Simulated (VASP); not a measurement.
# CsRb3 (Pm-3m) in VASP: single point with LDA

Aim: the single point of CsRb3 with LDA.

Program: VASP 6.6.1. These are calculated values, not measurements. Logs are shortened: lines on timing, memory, paths and dates and some standing lists are left out, and cuts for length are marked.

**1. The cell of the first run**

It takes space group Pm-3m (No. 221, cubic). Conventional cell: a = 7.392 Å, b = 7.392 Å, c = 7.392 Å, α = 90.00°, β = 90.00°, γ = 90.00°.

**2. Single point, LDA**

File INCAR:

```
  ALGO = Normal
  EDIFF = 1E-6
  ENCUT = 500
  GGA = CA
  GGA_COMPAT = False
  ISIF = 2
  ISMEAR = -1
  LASPH = True
  LCHARG = False
  LREAL = False
  LWAVE = False
  NBANDS = 26
  NELM = 120
  PREC = Accurate
  SIGMA = 0.05
```

File KPOINTS:

```
k-points
0
Gamma
  6 6 6
```

File POSCAR:

```
CsRb3
1.0
    7.3919660000      0.0000000000      0.0000000000
    0.0000000000      7.3919660000      0.0000000000
    0.0000000000      0.0000000000      7.3919660000
Cs Rb
1 3
Direct
    0.0000000000      0.0000000000      0.0000000000
    0.0000000000      0.5000000000      0.5000000000
    0.5000000000      0.0000000000      0.5000000000
    0.5000000000      0.5000000000      0.0000000000
```

Potentials or basis: VASP PAW LDA potentials, release 64 (Cs_sv, Rb_sv).

Started as:

```
> cat potpaw_LDA.64/Cs_sv/POTCAR potpaw_LDA.64/Rb_sv/POTCAR > POTCAR
> mpirun -np 1 vasp_std > vasp.out
```

OUTCAR:

```text
EDIFF = 1E-6
   ENCUT = 500
   GGA = CA
   ISIF = 2
   ISMEAR = -1
   LASPH = True
   LREAL = False
   NELM = 120
   PREC = Accurate

 ion  position               nearest neighbor table
   1  0.000  0.000  0.000-
   2  0.000  0.500  0.500-   3 5.23   4 5.23   4 5.23   3 5.23   3 5.23   4 5.23   4 5.23   3 5.23

   3  0.500  0.000  0.500-   2 5.23   4 5.23   4 5.23   2 5.23   4 5.23   4 5.23   2 5.23   2 5.23

   4  0.500  0.500  0.000-   2 5.23   3 5.23   2 5.23   3 5.23   3 5.23   3 5.23   2 5.23   2 5.23

  LATTYP: Found a simple cubic cell.
 ALAT       =     7.3919660000

  Lattice vectors:

 A1 = (   7.3919660000,   0.0000000000,   0.0000000000)
 A2 = (   0.0000000000,   7.3919660000,   0.0000000000)
 A3 = (   0.0000000000,   0.0000000000,   7.3919660000)

Analysis of symmetry for initial positions (statically):
=====================================================================
 Subroutine PRICEL returns:
 Original cell was already a primitive cell.

 Routine SETGRP: Setting up the symmetry group for a
 simple cubic supercell.

 Subroutine GETGRP returns: Found 48 space group operations
 (whereof 48 operations were pure point group operations)
 out of a pool of 48 trial point group operations.

The static configuration has the point symmetry O_h .

Analysis of symmetry for dynamics (positions and initial velocities):
=====================================================================
 Subroutine PRICEL returns:
 Original cell was already a primitive cell.

 Routine SETGRP: Setting up the symmetry group for a
 simple cubic supercell.

 Subroutine GETGRP returns: Found 48 space group operations
 (whereof 48 operations were pure point group operations)
 out of a pool of 48 trial point group operations.

The dynamic configuration has the point symmetry O_h .

 Subroutine INISYM returns: Found 48 space group operations
 (whereof 48 operations are pure point group operations),
 and found     1 'primitive' translations

----------------------------------------------------------------------------------------

                                     Primitive cell

  volume of cell :     403.9056

  direct lattice vectors                    reciprocal lattice vectors
     7.391966000  0.000000000  0.000000000     0.135282008  0.000000000  0.000000000
     0.000000000  7.391966000  0.000000000     0.000000000  0.135282008  0.000000000
     0.000000000  0.000000000  7.391966000     0.000000000  0.000000000  0.135282008

  length of vectors
     7.391966000  7.391966000  7.391966000     0.135282008  0.135282008  0.135282008

  position of ions in fractional coordinates (direct lattice)
     0.000000000  0.000000000  0.000000000
     0.000000000  0.500000000  0.500000000
     0.500000000  0.000000000  0.500000000
     0.500000000  0.500000000  0.000000000

  ion indices of the primitive-cell ions
   primitive index   ion index
                 1           1
                 2           2
                 3           3
                 4           4

----------------------------------------------------------------------------------------

 KPOINTS: k-points

Automatic generation of k-mesh.
 Grid dimensions read from file:
 generate k-points for:    6    6    6

 Generating k-lattice:

  Cartesian coordinates                     Fractional coordinates (reciprocal lattice)
     0.022547001  0.000000000  0.000000000     0.166666667  0.000000000  0.000000000
     0.000000000  0.022547001  0.000000000     0.000000000  0.166666667  0.000000000
     0.000000000  0.000000000  0.022547001     0.000000000  0.000000000  0.166666667

  Length of vectors
     0.022547001  0.022547001  0.022547001

  Shift w.r.t. Gamma in fractional coordinates (k-lattice)
     0.000000000  0.000000000  0.000000000

 Subroutine IBZKPT returns following result:
 ===========================================

 Found     20 irreducible k-points:

 Following reciprocal coordinates:
            Coordinates               Weight
  0.000000  0.000000  0.000000      1.000000
  0.166667  0.000000  0.000000      6.000000
  0.333333  0.000000  0.000000      6.000000
  0.500000  0.000000  0.000000      3.000000
  0.166667  0.166667  0.000000     12.000000
  0.333333  0.166667  0.000000     24.000000
[... 12 lines left out ...]
  0.500000  0.500000  0.333333      6.000000
  0.500000  0.500000  0.500000      1.000000
   k-points           NKPTS =     20   k-points in BZ     NKDIM =     20   number of bands    NBANDS=     26
   number of dos      NEDOS =    301   number of ions     NIONS =      4
   total plane-waves  NPLWV = 157464
   dimension x,y,z NGX =    54 NGY =   54 NGZ =   54
   dimension x,y,z NGXF=   108 NGYF=  108 NGZF=  108
   ions per type =               1   3
   NGX,Y,Z   is equivalent  to a cutoff of  12.14, 12.14, 12.14 a.u.
   NGXF,Y,Z  is equivalent  to a cutoff of  24.29, 24.29, 24.29 a.u.
 SYSTEM =  unknown system
   PREC   = accura    normal or accurate (medium, high low for compatibility)
   ISTART =      0    job   : 0-new  1-cont  2-samecut
   ICHARG =      2    charge: 1-file 2-atom 10-const
   ISPIN  =      1    spin polarized calculation?
   LNONCOLLINEAR =      F non collinear calculations
   LSORBIT =      F    spin-orbit coupling
   LASPH  =      T    aspherical Exc in radial PAW
   ENCUT  =  500.0 eV  36.75 Ry    6.06 a.u.  13.48 13.48 13.48*2*pi/ulx,y,z
   NELM   =    120;   NELMIN=  2; NELMDL= -5     # of ELM steps
   EDIFF  = 0.1E-05   stopping-criterion for ELM
   LREAL  =      F    real-space projection
   EDIFFG = 0.1E-04   stopping-criterion for IOM
   NSW    =      0    number of steps for IOM
   IBRION =     -1    ionic relax: 0-MD 1-quasi-New 2-CG
   NFREE  =      0    steps in history (QN), initial steepest desc. (CG)
   ISIF   =      2    stress and relaxation
   ISYM   =      2    0-nonsym 1-usesym 2-fastsym
   POTIM  = 0.5000    time-step for ionic-motion
   TEBEG  =    0.0;   TEEND  =   0.0 temperature during run
   PSTRESS=    0.0 pullay stress
   NELECT =      36.0000    total number of electrons
   NUPDOWN=      -1.0000    fix difference up-down
   EMIN   =  10.00;   EMAX   =-10.00  energy-range for DOS
   EFERMI =   0.00;   METHOD = LEGACY
   ISMEAR =    -1;   SIGMA  =   0.05  broadening in eV -4-tet -1-fermi 0-gaus
   EFERMI_NEDOS =   21; number of points for ismear=-14 and -15
   IALGO  =     38    algorithm
   IMIX   =      4    mixing-type and parameters
     AMIX     =   0.40;   BMIX     =  1.00
     AMIX_MAG =   1.60;   BMIX_MAG =  1.00
  volume/ion in A,a.u.               =     100.98       681.42
  Fermi-wavevector in a.u.,A,eV,Ry     =   0.731278  1.381915  7.275949  0.534767
  Thomas-Fermi vector in A             =   1.823455
   LORBIT       =      0    0 simple, 1 ext, 2 COOP (PROOUT), +10 PAW based schemes
   GGA     = CA    functional components
   LHFCALC =     F    Hartree Fock is set to
   AEXX    =    0.0000 exact exchange contribution
   IVDW    =     0    specifies the selected vdW correction
   LEPSILON=     F    determine dielectric tensor
   LRPA    =     F    only Hartree local field effects (RPA)
 non-spin polarized calculation
  energy-cutoff  :      500.00
  volume of cell :      403.91
 maximum number of plane-waves:     10291
 NGX is ok and might be reduce to    54
   NGX = 27   NGY = 27   NGZ = 27

 number of electron      35.9999999 magnetization

 Free energy of the ion-electron system (eV)
  ---------------------------------------------------
  ext. energy  EPLUGINS =         0.00000000
  ---------------------------------------------------
  free energy    TOTEN  =        -4.07047521 eV

  energy without entropy =       -4.03736585  energy(sigma->0) =       -4.05392053

 E-fermi :  -0.1814     XC(G=0):  -5.5359

 val. band max:       -0.1830974932   @ k =   0.5000   0.5000   0.5000
 cond. band min:      -0.0792561799   @ k =   0.3333   0.3333   0.3333
 fundamental gap:      0.1038413133
 Fermi energy:        -0.1814225826

 k-point     1 :       0.0000    0.0000    0.0000
  band No.  band energies     occupation
      1     -28.9829      2.00000
      2     -28.9806      2.00000
      3     -28.9806      2.00000
      4     -23.9479      2.00000
      5     -13.1478      2.00000
      6     -13.1478      2.00000
[... 18 lines left out ...]
     25       1.3912      0.00000
     26       1.3912      0.00000

 k-point     2 :       0.1667    0.0000    0.0000
  band No.  band energies     occupation
      1     -28.9828      2.00000
      2     -28.9808      2.00000
      3     -28.9806      2.00000
      4     -23.9479      2.00000
      5     -13.1461      2.00000
      6     -13.1461      2.00000
[... 18 lines left out ...]
     25       1.4514      0.00000
     26       1.5335      0.00000

 k-point     3 :       0.3333    0.0000    0.0000
  band No.  band energies     occupation
      1     -28.9824      2.00000
      2     -28.9811      2.00000
      3     -28.9806      2.00000
      4     -23.9479      2.00000
      5     -13.1418      2.00000
      6     -13.1418      2.00000
[... 18 lines left out ...]
     25       1.6192      0.00000
     26       2.0024      0.00000

 k-point     4 :       0.5000    0.0000    0.0000
  band No.  band energies     occupation
      1     -28.9822      2.00000
      2     -28.9814      2.00000
      3     -28.9806      2.00000
      4     -23.9479      2.00000
      5     -13.1390      2.00000
      6     -13.1390      2.00000
[... 18 lines left out ...]
     25       1.7739      0.00000
     26       1.9320      0.00000
[... 380 lines left out ...]
      1     -28.9816      2.00000
      2     -28.9814      2.00000
      3     -28.9812      2.00000
      4     -23.9479      2.00000
      5     -13.1511      2.00000
      6     -13.1450      2.00000
[... 18 lines left out ...]
     25       2.2667      0.00000
     26       2.3997      0.00000

 k-point    19 :       0.5000    0.5000    0.3333
  band No.  band energies     occupation
      1     -28.9814      2.00000
      2     -28.9814      2.00000
      3     -28.9814      2.00000
      4     -23.9478      2.00000
      5     -13.1532      2.00000
      6     -13.1474      2.00000
[... 18 lines left out ...]
     25       2.3823      0.00000
     26       2.5336      0.00000

 k-point    20 :       0.5000    0.5000    0.5000
  band No.  band energies     occupation
      1     -28.9814      2.00000
      2     -28.9814      2.00000
      3     -28.9814      2.00000
      4     -23.9478      2.00000
      5     -13.1566      2.00000
      6     -13.1475      2.00000
[... 18 lines left out ...]
     25       2.4690      0.00000
     26       2.4690      0.00000

------------------------ aborting loop because EDIFF is reached ----------------------------------------

  FORCE on cell =-STRESS in cart. coord.  units (eV):
  Direction    XX          YY          ZZ          XY          YZ          ZX
  --------------------------------------------------------------------------------------
  -------------------------------------------------------------------------------------
  Total       -1.1561703     -1.1561703     -1.1561703      0.0000000     -0.0000000     -0.0000000
  in kB       -4.5861949     -4.5861949     -4.5861949      0.0000000     -0.0000000     -0.0000000
  external PRESSURE =      -4.5861949 kB  Pullay stress =       0.0000000 kB

 VOLUME and BASIS-vectors are now :
 -----------------------------------------------------------------------------
  energy-cutoff  :      500.00
  volume of cell :      403.91
      direct lattice vectors                 reciprocal lattice vectors
     7.391966000  0.000000000  0.000000000     0.135282008  0.000000000  0.000000000
     0.000000000  7.391966000  0.000000000     0.000000000  0.135282008  0.000000000
     0.000000000  0.000000000  7.391966000     0.000000000  0.000000000  0.135282008

 POSITION                                       TOTAL-FORCE (eV/Angst)
 -----------------------------------------------------------------------------------
      0.00000      0.00000      0.00000         0.000000      0.000000      0.000000
      0.00000      3.69598      3.69598         0.000000      0.000000      0.000000
      3.69598      0.00000      3.69598         0.000000      0.000000      0.000000
      3.69598      3.69598      0.00000         0.000000      0.000000      0.000000
 -----------------------------------------------------------------------------------
    total drift:                                0.000000      0.000000      0.000000

  FREE ENERGIE OF THE ION-ELECTRON SYSTEM (eV)
  ---------------------------------------------------
  free  energy   TOTEN  =        -4.0704752076 eV

  energy  without entropy=       -4.0373658531  energy(sigma->0) =       -4.05392053
```

Run time: 2.8 min. Hardware: 1 thread of Intel Xeon 8481C, shared host; peak memory 0.4 GiB.

What came out:

| Quantity | Value |
| --- | --- |
| Free energy | -4.0705 eV |
| Pressure | -0.5 GPa |
| Band gap on the k mesh | zero (bands 18 and 19 overlap by 0.68 eV) |

Levels at points of the mesh, in eV from the Fermi level:
| k point | band 14 | band 15 | band 16 | band 17 | band 18 | band 19 | band 20 | band 21 | band 22 | band 23 |
| --- | --- | --- | --- | --- | --- | --- | --- | --- | --- | --- |
| (0.00, 0.00, 0.00) | -10.57 | -10.57 | -10.57 | -1.82 | 0.46 | 0.46 | 0.80 | 1.42 | 1.42 | 1.42 |
| (0.50, 0.00, 0.00) | -10.57 | -10.57 | -10.57 | -0.97 | -0.97 | 0.95 | 1.30 | 1.30 | 1.30 | 1.63 |
| (0.50, 0.50, 0.00) | -10.57 | -10.57 | -10.57 | -0.33 | -0.22 | -0.22 | -0.16 | 1.53 | 1.53 | 1.81 |
| (0.50, 0.50, 0.50) | -10.57 | -10.57 | -10.57 | 0.00 | 0.00 | 0.00 | 0.32 | 0.70 | 0.78 | 0.78 |

Caveat: spin-orbit coupling is left out, which moves the levels of the heavy elements.

The gap in the log of VASP goes by the Fermi energy; the results here count the filled bands.